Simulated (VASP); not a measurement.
A run of VASP 6.6.1 is set up as follows.

File INCAR:

```
SYSTEM = PbO2
  PREC = Accurate
  ENCUT = 520
  EDIFF = 1E-6
  ISMEAR = 0
  SIGMA = 0.1
  LREAL = .False.
  LASPH = .True.
  NELM = 100
  ALGO = Normal
  ISIF = 2
  LWAVE = .False.
  LCHARG = .True.
  GGA = PE
  LELF = .True.
  LVHAR = .True.
  NBANDS = 20
```

Contents of KPOINTS:

```
regular mesh
0
Gamma
  3 3 3
  0 0 0
```

POSCAR

```
PbO2
1.0
    0.0000000000      2.7019920000      2.7019920000
    2.7019920000      0.0000000000      2.7019920000
    2.7019920000      2.7019920000      0.0000000000
Pb O
1 2
Direct
    0.0000000000      0.0000000000      0.0000000000
    0.2500000000      0.2500000000      0.2500000000
    0.7500000000      0.7500000000      0.7500000000
```

Potentials or basis: VASP PAW PBE potentials, release 64 (Pb_d, O).

Launch:

```bash
$ cat potpaw_PBE.64/Pb_d/POTCAR potpaw_PBE.64/O/POTCAR > POTCAR
$ mpirun -np 1 vasp_std > vasp.out
```

(1) Estimate the band gap on the k mesh.

(2) Estimate the pressure.

Results:

(1) none (metal or under the smearing width).

(2) 0.7 GPa.

Caveat: the k mesh is coarse (spacing up to 0.67 Å⁻¹), so the values aren't converged.

Time and hardware: the PBE single point behind this (3 atoms in its input) needed 4.3 s of wall time on one MPI rank of Intel Xeon Platinum 8375C (Ice Lake). The host was shared with other jobs, which can slow a run.
